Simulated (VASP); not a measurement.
# LiBH4 (F-43m) in VASP: further runs, part 2 of 2

VASP 6.6.1. The steps go on from the part before.

## (4) Single point, PBEsol

This run uses another cell than the first one, of 8.38 Å³/atom.

INCAR

```
SYSTEM = LiBH4
  PREC = Accurate
  ENCUT = 750
  EDIFF = 1E-6
  ISMEAR = 0
  SIGMA = 0.01
  LREAL = .False.
  LASPH = .True.
  NELM = 120
  ALGO = Normal
  ISIF = 2
  LWAVE = .False.
  LCHARG = .True.
  GGA = PS
  LELF = .True.
  LVHAR = .True.
  NBANDS = 14
  GGA_COMPAT = .False.
```

KPOINTS

```
regular mesh
0
Gamma
  5 5 5
  0 0 0
```

POSCAR

```
LiBH4
1.0
    0.0000000000      2.9295160861      2.9295160861
    2.9295160861      0.0000000000      2.9295160861
    2.9295160861      2.9295160861      0.0000000000
Li B H
1 1 4
Direct
    0.0000000000      0.0000000000      0.0000000000
    0.5000000000      0.5000000000      0.5000000000
    0.3767870000      0.3767870000      0.3767870000
    0.8696400000      0.3767870000      0.3767870000
    0.3767870000      0.3767870000      0.8696400000
    0.3767870000      0.8696400000      0.3767870000
```

Potentials or basis: VASP PAW PBE potentials, release 64 (Li_sv, B, H).

Command:

```bash
cat potpaw_PBE.64/Li_sv/POTCAR potpaw_PBE.64/B/POTCAR potpaw_PBE.64/H/POTCAR > POTCAR
mpirun -np 1 vasp_std > vasp.out
```

OUTCAR:

```text
SYSTEM = LiBH4
   PREC = Accurate
   ENCUT = 750
   EDIFF = 1E-6
   ISMEAR = 0
   LREAL = .False.
   LASPH = .True.
   NELM = 120
   ISIF = 2
   GGA = PS

 ion  position               nearest neighbor table
   1  0.000  0.000  0.000-
   2  0.500  0.500  0.500-   3 1.25   4 1.25   5 1.25   6 1.25
   3  0.377  0.377  0.377-   2 1.25
   4  0.870  0.377  0.377-   2 1.25
   5  0.377  0.377  0.870-   2 1.25
   6  0.377  0.870  0.377-   2 1.25
[... 361 lines left out ...]
  --------------------------------------------------------------------------------------
  -------------------------------------------------------------------------------------
  Total       -1.3050912     -1.3050912     -1.3050912      0.0000000      0.0000000     -0.0000000
  in kB      -41.5847190    -41.5847190    -41.5847190      0.0000000      0.0000000     -0.0000000
  external PRESSURE =     -41.5847190 kB  Pullay stress =       0.0000000 kB

 VOLUME and BASIS-vectors are now :
 -----------------------------------------------------------------------------
  energy-cutoff  :      750.00
  volume of cell :       50.28
      direct lattice vectors                 reciprocal lattice vectors
     0.000000000  2.929516086  2.929516086    -0.170676653  0.170676653  0.170676653
     2.929516086  0.000000000  2.929516086     0.170676653 -0.170676653  0.170676653
     2.929516086  2.929516086  0.000000000     0.170676653  0.170676653 -0.170676653

 POSITION                                       TOTAL-FORCE (eV/Angst)
 -----------------------------------------------------------------------------------
      0.00000      0.00000      0.00000         0.000000      0.000000      0.000000
      2.92952      2.92952      2.92952         0.000000      0.000000      0.000000
      2.20761      2.20761      2.20761         0.224703      0.224703      0.224703
      2.20761      3.65143      3.65143         0.224703     -0.224703     -0.224703
      3.65143      3.65143      2.20761        -0.224703     -0.224703      0.224703
      3.65143      2.20761      3.65143        -0.224703      0.224703     -0.224703
 -----------------------------------------------------------------------------------
    total drift:                               -0.000299     -0.000299     -0.000299

  FREE ENERGIE OF THE ION-ELECTRON SYSTEM (eV)
  ---------------------------------------------------
  free  energy   TOTEN  =       -23.7081149407 eV

  energy  without entropy=      -23.7081149407  energy(sigma->0) =      -23.70811494
```

stdout:

```text
POSCAR found type information on POSCAR LiB H
 POSCAR found :  3 types and       6 ions
 scaLAPACK will be used
 -----------------------------------------------------------------------------
|                                                                             |
|                                                                             |
|     You enforced a specific xc type in the INCAR file but a different       |
|     I HOPE YOU KNOW WHAT YOU ARE DOING!                                     |
|                                                                             |
 -----------------------------------------------------------------------------

 LDA part: xc-table for (Slater+PW92), standard interpolation
 POSCAR, INCAR and KPOINTS ok, starting setup
 FFT: planning ... GRIDC
 FFT: planning ... GRID_SOFT
 FFT: planning ... GRID
 WAVECAR not read
 entering main loop
```

Wall time 30 s (1 thread of AMD EPYC 7R43 (Zen 3), shared host); peak memory 0.19 GiB.

What came out:

```yaml
Free_energy: -23.7081 eV
Pressure: -4.2 GPa
Largest_force: 0.389 eV/Å
Band_gap_on_the_k_mesh: 5.92 eV (least direct gap 6.17 eV)
```

Forces in eV/Å, atoms in the order of the input:
```
Li   0.000  0.000  0.000
B    0.000  0.000  0.000
H    0.225  0.225  0.225
H    0.225 -0.225 -0.225
H   -0.225 -0.225  0.225
H   -0.225  0.225 -0.225
```

Levels at points of the mesh, in eV from the valence-band top:
```tsv
k point	band 2	band 3	band 4	band 5	band 6	band 7	band 8	band 9
(0.00, 0.00, 0.00)	-7.45	0.00	0.00	0.00	6.72	8.54	8.54	8.54
```

Caveat: the cell stands under tension; the PAW data sets were made with another functional, which shifts forces and pressure a little; an odd mesh through Γ misses points on the zone boundary, where band edges can lie.

## (5) The runs side by side

| cell | gap on the mesh (eV) | pressure (GPa) | largest force (eV/Å) |
| --- | --- | --- | --- |
| a = 4.074 Å, angles 60.0°, 6 atoms | 6.05 | -1.7 | 0.05 |
| a = 4.109 Å, angles 60.0°, 6 atoms | 5.98 | -3.0 | 0.22 |
| a = 4.143 Å, angles 60.0°, 6 atoms | 5.92 | -4.2 | 0.39 |

Alike in all rows: task single point; level PBEsol; potentials or basis VASP PAW PBE potentials, release 64 (Li_sv, B, H); no spin polarisation; k mesh 5 × 5 × 5; cutoff (eV) 750; smearing gaussian 0.01 eV.

Caveats: the PAW data sets were made with another functional, which shifts forces and pressure a little; an odd mesh through Γ misses points on the zone boundary, where band edges can lie; the cell stands under tension (at least some runs).

Absolute energies hang on the potentials; compare differences alone.
